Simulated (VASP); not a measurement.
# CrTe2 in VASP: notebook

One slab, CrTe2, is run at these levels: PBE+D3(BJ); tasks: relaxation of cell and atoms.

All numbers are computed with VASP 6.6.1; they aren't measurements. Logs are shortened: lines on timing, memory, paths and dates and some standing lists are left out, and cuts for length are marked.

## (1) The slab as given

The cell holds a slab with vacuum, 12 atoms: a = 3.863 Å, b = 3.863 Å, c = 39.672 Å, α = 90.00°, β = 90.00°, γ = 120.00°.

## (2) Relaxation of cell and atoms, PBE+D3(BJ), collinear spin, ferromagnetic start

Contents of INCAR:

```
PREC = Accurate
ENCUT = 600
EDIFF = 1E-6
ISMEAR = 0
SIGMA = 0.03
LREAL = F
LASPH = T
NELM = 150
ALGO = Normal
ISIF = 3
LWAVE = F
LCHARG = F
ISPIN = 2
MAGMOM = 0 0 0 0 0 0 0 0 3 3 3 3
LORBIT = 11
LMAXMIX = 4
GGA = PE
IVDW = 12
IBRION = 2
NSW = 90
EDIFFG = -0.01
AMIX = 0.2
BMIX = 1E-4
AMIX_MAG = 0.8
BMIX_MAG = 1E-4
LATTICE_CONSTRAINTS = .TRUE. .TRUE. .FALSE.
LUSENCCL = F
```

Contents of KPOINTS:

```
regular mesh
0
Gamma
  9 9 1
```

Contents of POSCAR:

```
CrTe2
1.0
    3.8632595900      0.0000000000      0.0000000000
   -1.9316297900      3.3456809500      0.0000000000
    0.0000000000      0.0000000000     39.6720939700
Te Cr
8 4
Direct
    0.3333333300      0.6666666600      0.2268597200
    0.6666666700      0.3333333400      0.3043306500
    0.3333333300      0.6666666600      0.3831295900
    0.6666666700      0.3333333400      0.4606005300
    0.3333333300      0.6666666600      0.5393994700
    0.6666666700      0.3333333400      0.6168704100
    0.3333333300      0.6666666600      0.6956693500
    0.6666666700      0.3333333400      0.7731402800
    0.0000000000      0.0000000000      0.2655951900
    0.0000000000      0.0000000000      0.4218650600
    0.0000000000      0.0000000000      0.5781349400
    0.0000000000      0.0000000000      0.7344048100
```

Potentials or basis: VASP PAW PBE potentials, release 64 (Te, Cr_pv).

Command:

```
$ cat potpaw_PBE.64/Te/POTCAR potpaw_PBE.64/Cr_pv/POTCAR > POTCAR
$ mpirun -np 1 vasp_std > vasp.out
```

OUTCAR:

```text
PREC = Accurate
   ENCUT = 600
   EDIFF = 1E-6
   ISMEAR = 0
   LREAL = F
   LASPH = T
   NELM = 150
   ISIF = 3
   ISPIN = 2
   LORBIT = 11
   GGA = PE
   IVDW = 12
   IBRION = 2
   NSW = 90
   EDIFFG = -0.01
   AMIX = 0.2
   AMIX_MAG = 0.8
 IVDW          = 12

 ion  position               nearest neighbor table
   1  0.333  0.667  0.227-   9 2.71   9 2.71   9 2.71
   2  0.667  0.333  0.304-   9 2.71   9 2.71   9 2.71
   3  0.333  0.667  0.383-  10 2.71  10 2.71  10 2.71
   4  0.667  0.333  0.461-  10 2.71  10 2.71  10 2.71
   5  0.333  0.667  0.539-  11 2.71  11 2.71  11 2.71
   6  0.667  0.333  0.617-  11 2.71  11 2.71  11 2.71
   7  0.333  0.667  0.696-  12 2.71  12 2.71  12 2.71
   8  0.667  0.333  0.773-  12 2.71  12 2.71  12 2.71
   9  0.000  0.000  0.266-   2 2.71   2 2.71   2 2.71   1 2.71   1 2.71   1 2.71
  10  0.000  0.000  0.422-   3 2.71   4 2.71   4 2.71   3 2.71   4 2.71   3 2.71
  11  0.000  0.000  0.578-   5 2.71   6 2.71   6 2.71   5 2.71   6 2.71   5 2.71
  12  0.000  0.000  0.734-   7 2.71   7 2.71   7 2.71   8 2.71   8 2.71   8 2.71

  LATTYP: Found a hexagonal cell.
 ALAT       =     3.8632595900
 C/A-ratio  =    10.2690727987

  Lattice vectors:

 A1 = (   3.8632595900,   0.0000000000,   0.0000000000)
 A2 = (  -1.9316297900,   3.3456809500,   0.0000000000)
 A3 = (   0.0000000000,   0.0000000000,  39.6720939700)

Analysis of symmetry for initial positions (statically):
=====================================================================
 Subroutine PRICEL returns:
 Original cell was already a primitive cell.

 Routine SETGRP: Setting up the symmetry group for a
 hexagonal supercell.

 Subroutine GETGRP returns: Found 12 space group operations
 (whereof 12 operations were pure point group operations)
 out of a pool of 24 trial point group operations.

The static configuration has the point symmetry D_3d.

Analysis of symmetry for dynamics (positions and initial velocities):
=====================================================================
 Subroutine PRICEL returns:
 Original cell was already a primitive cell.

 Routine SETGRP: Setting up the symmetry group for a
 hexagonal supercell.

 Subroutine GETGRP returns: Found 12 space group operations
 (whereof 12 operations were pure point group operations)
 out of a pool of 24 trial point group operations.

The dynamic configuration has the point symmetry D_3d.

Analysis of structural, dynamic, and magnetic symmetry:
=====================================================================
 Subroutine PRICEL returns:
 Original cell was already a primitive cell.

 Routine SETGRP: Setting up the symmetry group for a
 hexagonal supercell.

 Subroutine GETGRP returns: Found 12 space group operations
 (whereof 12 operations were pure point group operations)
 out of a pool of 24 trial point group operations.

The overall configuration has the point symmetry D_3d.

 Subroutine INISYM returns: Found 12 space group operations
 (whereof 12 operations are pure point group operations),
 and found     1 'primitive' translations

----------------------------------------------------------------------------------------

                                     Primitive cell

  volume of cell :     512.7711

  direct lattice vectors                    reciprocal lattice vectors
     3.863259590  0.000000000  0.000000000     0.258848772  0.149446408 -0.000000000
    -1.931629790  3.345680950  0.000000000     0.000000000  0.298892816  0.000000000
     0.000000000  0.000000000 39.672093970     0.000000000 -0.000000000  0.025206635

  length of vectors
     3.863259590  3.863259591 39.672093970     0.298892816  0.298892816  0.025206635

  position of ions in fractional coordinates (direct lattice)
     0.333333330  0.666666660  0.226859720
     0.666666670  0.333333340  0.304330650
     0.333333330  0.666666660  0.383129590
     0.666666670  0.333333340  0.460600530
     0.333333330  0.666666660  0.539399470
     0.666666670  0.333333340  0.616870410
     0.333333330  0.666666660  0.695669350
     0.666666670  0.333333340  0.773140280
     0.000000000  0.000000000  0.265595190
     0.000000000  0.000000000  0.421865060
     0.000000000  0.000000000  0.578134940
     0.000000000  0.000000000  0.734404810

  ion indices of the primitive-cell ions
   primitive index   ion index
                 1           1
                 2           2
                 3           3
                 4           4
                 5           5
                 6           6
                 7           7
                 8           8
                 9           9
                10          10
                11          11
                12          12

----------------------------------------------------------------------------------------

 KPOINTS: regular mesh

Automatic generation of k-mesh.
 Grid dimensions read from file:
 generate k-points for:    9    9    1

 Generating k-lattice:

  Cartesian coordinates                     Fractional coordinates (reciprocal lattice)
     0.028760975  0.016605156 -0.000000000     0.111111111 -0.000000000  0.000000000
     0.000000000  0.033210313  0.000000000     0.000000000  0.111111111  0.000000000
     0.000000000 -0.000000000  0.025206635     0.000000000  0.000000000  1.000000000

  Length of vectors
     0.033210313  0.033210313  0.025206635

  Shift w.r.t. Gamma in fractional coordinates (k-lattice)
     0.000000000  0.000000000  0.000000000

 Subroutine IBZKPT returns following result:
 ===========================================

 Found     12 irreducible k-points:

 Following reciprocal coordinates:
            Coordinates               Weight
  0.000000  0.000000  0.000000      1.000000
  0.111111  0.000000  0.000000      6.000000
  0.222222  0.000000  0.000000      6.000000
  0.333333  0.000000  0.000000      6.000000
  0.444444  0.000000  0.000000      6.000000
  0.111111  0.111111  0.000000      6.000000
  0.222222  0.111111  0.000000     12.000000
  0.333333  0.111111  0.000000     12.000000
  0.444444  0.111111  0.000000      6.000000
  0.222222  0.222222  0.000000      6.000000
  0.333333  0.222222  0.000000     12.000000
  0.333333  0.333333  0.000000      2.000000
   k-points           NKPTS =     12   k-points in BZ     NKDIM =     12   number of bands    NBANDS=     63
   number of dos      NEDOS =    301   number of ions     NIONS =     12
   total plane-waves  NPLWV = 327680
   dimension x,y,z NGX =    32 NGY =   32 NGZ =  320
   dimension x,y,z NGXF=    64 NGYF=   64 NGZF=  640
   ions per type =               8   4
   NGX,Y,Z   is equivalent  to a cutoff of  13.77, 13.77, 13.41 a.u.
   NGXF,Y,Z  is equivalent  to a cutoff of  27.54, 27.54, 26.82 a.u.
 SYSTEM =  unknown system
   PREC   = accura    normal or accurate (medium, high low for compatibility)
   ISTART =      0    job   : 0-new  1-cont  2-samecut
   ICHARG =      2    charge: 1-file 2-atom 10-const
   ISPIN  =      2    spin polarized calculation?
   LNONCOLLINEAR =      F non collinear calculations
   LSORBIT =      F    spin-orbit coupling
   LASPH  =      T    aspherical Exc in radial PAW
   ENCUT  =  600.0 eV  44.10 Ry    6.64 a.u.   7.72  7.72 79.24*2*pi/ulx,y,z
   NELM   =    150;   NELMIN=  2; NELMDL= -5     # of ELM steps
   EDIFF  = 0.1E-05   stopping-criterion for ELM
   LREAL  =      F    real-space projection
   EDIFFG = -.1E-01   stopping-criterion for IOM
   NSW    =     90    number of steps for IOM
   IBRION =      2    ionic relax: 0-MD 1-quasi-New 2-CG
   NFREE  =      1    steps in history (QN), initial steepest desc. (CG)
   ISIF   =      3    stress and relaxation
   ISYM   =      2    0-nonsym 1-usesym 2-fastsym
   POTIM  = 0.5000    time-step for ionic-motion
   TEBEG  =    0.0;   TEEND  =   0.0 temperature during run
   PSTRESS=    0.0 pullay stress
   NELECT =      96.0000    total number of electrons
   NUPDOWN=      -1.0000    fix difference up-down
   EMIN   =  10.00;   EMAX   =-10.00  energy-range for DOS
   EFERMI =   0.00;   METHOD = LEGACY
   ISMEAR =     0;   SIGMA  =   0.03  broadening in eV -4-tet -1-fermi 0-gaus
   EFERMI_NEDOS =   21; number of points for ismear=-14 and -15
   IALGO  =     38    algorithm
   IMIX   =      4    mixing-type and parameters
     AMIX     =   0.20;   BMIX     =  0.00
     AMIX_MAG =   0.80;   BMIX_MAG =  0.00
  volume/ion in A,a.u.               =      42.73       288.36
  Fermi-wavevector in a.u.,A,eV,Ry     =   0.936535  1.769795 11.933643  0.877098
  Thomas-Fermi vector in A             =   2.063554
   LORBIT       =     11    0 simple, 1 ext, 2 COOP (PROOUT), +10 PAW based schemes
   GGA     = PE    functional components
   LHFCALC =     F    Hartree Fock is set to
   AEXX    =    0.0000 exact exchange contribution
   IVDW    =    12    specifies the selected vdW correction
   LEPSILON=     F    determine dielectric tensor
   LRPA    =     F    only Hartree local field effects (RPA)
 conjugate gradient relaxation of ions
 spin polarized calculation
 Gauss-broadening in eV      SIGMA  =   0.03
  energy-cutoff  :      600.00
  volume of cell :      512.77
 maximum number of plane-waves:     17193
 NGX is ok and might be reduce to    32
   NGX = 15   NGY = 15   NGZ =159

--------------------------------------- Ionic step        1  -------------------------------------------

 number of electron      96.0000000 magnetization      12.0000000

 number of electron      96.0000043 magnetization       9.7267959

 Free energy of the ion-electron system (eV)
  ---------------------------------------------------
  ext. energy  EPLUGINS =         0.00000000
  ---------------------------------------------------
  free energy    TOTEN  =       -65.39531308 eV

  energy without entropy =      -65.39162249  energy(sigma->0) =      -65.39346778

------------------------ aborting loop because EDIFF is reached ----------------------------------------

 Edisp (eV)   -5.44418

 E8    (eV) :    -2.5123
[... 135 lines left out ...]
  FREE ENERGIE OF THE ION-ELECTRON SYSTEM (eV)
  ---------------------------------------------------
  free  energy   TOTEN  =       -71.0667984433 eV

  energy  without entropy=      -71.0646080679  energy(sigma->0) =      -71.06570326

[... ionic steps 4 to 26 ...]

--------------------------------------- Ionic step       27  -------------------------------------------

 number of electron      95.9999990 magnetization       9.4790880

------------------------ aborting loop because EDIFF is reached ----------------------------------------
[... 95 lines left out ...]
--------------------------------------- Ionic step       29  -------------------------------------------

 number of electron      95.9999988 magnetization       9.4913806

 Free energy of the ion-electron system (eV)
  ---------------------------------------------------
  ext. energy  EPLUGINS =         0.00000000
  ---------------------------------------------------
  free energy    TOTEN  =       -65.21050413 eV

  energy without entropy =      -65.20635565  energy(sigma->0) =      -65.20842989

 E-fermi :   2.5510     XC(G=0):  -6.5751

 val. band max:        2.5205100484   @ k =   0.3333   0.0000   0.0000
 cond. band min:       2.5517584381   @ k =   0.3333   0.1111   0.0000
 fundamental gap:      0.0312483896
 Fermi energy:         2.5509832369

 spin component 1

 k-point     1 :       0.0000    0.0000    0.0000
  band No.  band energies     occupation
      1     -41.2962      1.00000
      2     -41.2962      1.00000
      3     -41.2907      1.00000
      4     -41.2907      1.00000
      5     -41.2907      1.00000
      6     -41.2907      1.00000
[... 745 lines left out ...]
     59       3.9223      0.00000
     60       3.9223      0.00000
 Fermi energy:         2.5509832369

 spin component 2

 k-point     1 :       0.0000    0.0000    0.0000
  band No.  band energies     occupation
      1     -38.7234      1.00000
      2     -38.7234      1.00000
      3     -38.6353      1.00000
      4     -38.6353      1.00000
      5     -38.6353      1.00000
      6     -38.6353      1.00000
[... 745 lines left out ...]
     59       5.1429      0.00000
     60       5.1429      0.00000
 [bands above 60 left out]

------------------------ aborting loop because EDIFF is reached ----------------------------------------

 Edisp (eV)   -6.03445

 E8    (eV) :    -2.7792
[... 35 lines left out ...]
  FREE ENERGIE OF THE ION-ELECTRON SYSTEM (eV)
  ---------------------------------------------------
  free  energy   TOTEN  =       -71.2449522782 eV

  energy  without entropy=      -71.2408037926  energy(sigma->0) =      -71.24287804

 reached required accuracy - stopping structural energy minimisation

 total charge

# of ion       s       p       d       tot
------------------------------------------
    1        1.385   1.969   0.038   3.393
    2        1.387   1.968   0.047   3.402
    3        1.389   1.963   0.049   3.401
    4        1.388   1.967   0.049   3.404
    5        1.388   1.967   0.049   3.404
    6        1.389   1.963   0.049   3.401
    7        1.387   1.968   0.047   3.402
    8        1.385   1.969   0.038   3.393
    9        0.286   6.246   4.163  10.695
   10        0.290   6.252   4.191  10.733
   11        0.290   6.252   4.191  10.733
   12        0.286   6.246   4.163  10.695
--------------------------------------------------
tot         12.250  40.731  17.075  70.056

 magnetization (x)

# of ion       s       p       d       tot
------------------------------------------
    1       -0.005  -0.168   0.005  -0.168
    2       -0.005  -0.172   0.006  -0.172
    3       -0.004  -0.153   0.006  -0.151
    4       -0.004  -0.155   0.006  -0.152
    5       -0.004  -0.155   0.006  -0.152
    6       -0.004  -0.153   0.006  -0.151
    7       -0.005  -0.172   0.006  -0.172
    8       -0.005  -0.168   0.005  -0.168
    9        0.042   0.022   2.606   2.669
   10        0.042   0.022   2.572   2.637
   11        0.042   0.022   2.572   2.637
   12        0.042   0.022   2.606   2.669
--------------------------------------------------
tot          0.129  -1.209  10.404   9.325
```

Run time: 42 min. Hardware: 1 × NVIDIA H100 80GB with 1 thread of AMD EPYC 7R13 (Zen 3), shared host; peak memory 2 GiB.

Results:

* Free energy: -71.2450 eV
* Relaxed volume: 39.64 Å³/atom
* Relaxed cell: a = 3.721 Å, b = 3.721 Å, c = 39.672 Å, α = 90.00°, β = 90.00°, γ = 120.00°
* Space group after relaxing (to 0.05 Å): P-3m1 (No. 164)
* Energy gained by relaxing: 33.8 meV/atom
* Ionic steps: 29
* Largest force after relaxing: 0.007 eV/Å
* Band gap on the k mesh: none (metal or under the smearing width)
* Net moment: 9.49 μB per cell
* Site moments: Te -0.17, -0.15; Cr +2.67, +2.64 μB
* Valence electrons inside the program's atomic spheres: Te 3.39, 3.40; Cr 10.70, 10.73
* Dispersion energy per atom: -0.503 eV

Forces in eV/Å, atoms in the order of the input:
```
Te   0.000  0.000  0.006
Te   0.000  0.000 -0.002
Te   0.000  0.000 -0.007
Te   0.000  0.000 -0.001
Te   0.000  0.000  0.001
Te   0.000  0.000  0.007
Te   0.000  0.000  0.002
Te   0.000  0.000 -0.006
Cr   0.000  0.000  0.006
Cr   0.000  0.000 -0.004
Cr   0.000  0.000  0.004
Cr   0.000  0.000 -0.006
```

Step by step:
```
step  energy change (eV)  largest force (eV/Å)  pressure (GPa)  volume (Å³)
   1              0.0000                0.1217           -2.10       512.77
   2             -0.2264                0.5426            0.22       482.08
   3             -0.2273                0.5152            0.06       483.88
   4             -0.2879                0.4001           -0.01       479.48
   5             -0.3606                0.0831           -0.19       467.14
   6             -0.3609                0.0734           -0.17       467.71
   7             -0.3624                0.0407           -0.33       469.41
   8             -0.3624                0.0423           -0.32       469.30
   9             -0.3634                0.0412           -0.26       468.82
  10             -0.3637                0.0636           -0.19       468.29
  11             -0.3643                0.0604           -0.20       468.38
  12             -0.3660                0.0633           -0.19       468.64
  13             -0.3685                0.0883           -0.21       469.15
  14             -0.3705                0.1546           -0.22       470.18
  15             -0.3716                0.1495           -0.24       470.32
  16             -0.3747                0.1336           -0.25       470.72
  17             -0.3804                0.1178           -0.27       471.52
  18             -0.3892                0.0997           -0.31       473.13
  19             -0.3953                0.1524           -0.40       476.35
  20             -0.3983                0.1271           -0.31       475.87
  21             -0.4018                0.1048           -0.11       474.91
  22             -0.4023                0.0967           -0.01       474.45
  23             -0.4035                0.0764           -0.02       474.66
  24             -0.4050                0.0427           -0.01       475.12
  25             -0.4036                0.1126           -0.02       476.03
  26             -0.4052                0.0256           -0.03       475.36
  27             -0.4052                0.0277           -0.02       475.34
  28             -0.4053                0.0190           -0.02       475.45
  29             -0.4055                0.0065           -0.01       475.71
```

Final structure:
```xyz
12
Lattice="3.7210 0.0000 0.0000 -1.8605 3.2225 0.0000 0.0000 0.0000 39.6721" Properties=species:S:1:pos:R:3 pbc="T T T"
Te    0.0000    2.1483    9.2686
Te    1.8605    1.0742   12.4617
Te    0.0000    2.1483   15.2832
Te    1.8605    1.0742   18.4197
Te    0.0000    2.1483   21.2524
Te    1.8605    1.0742   24.3889
Te    0.0000    2.1483   27.2104
Te    1.8605    1.0742   30.4035
Cr    0.0000    0.0000   10.8754
Cr    0.0000    0.0000   16.8534
Cr    0.0000    0.0000   22.8187
Cr    0.0000    0.0000   28.7967
```

Caveat: only a ferromagnetic start was run, and an antiferromagnetic order may lie lower in energy. The run has no spin-orbit coupling, so splittings on Te are missing.

(Continued in part 2 of 2.)
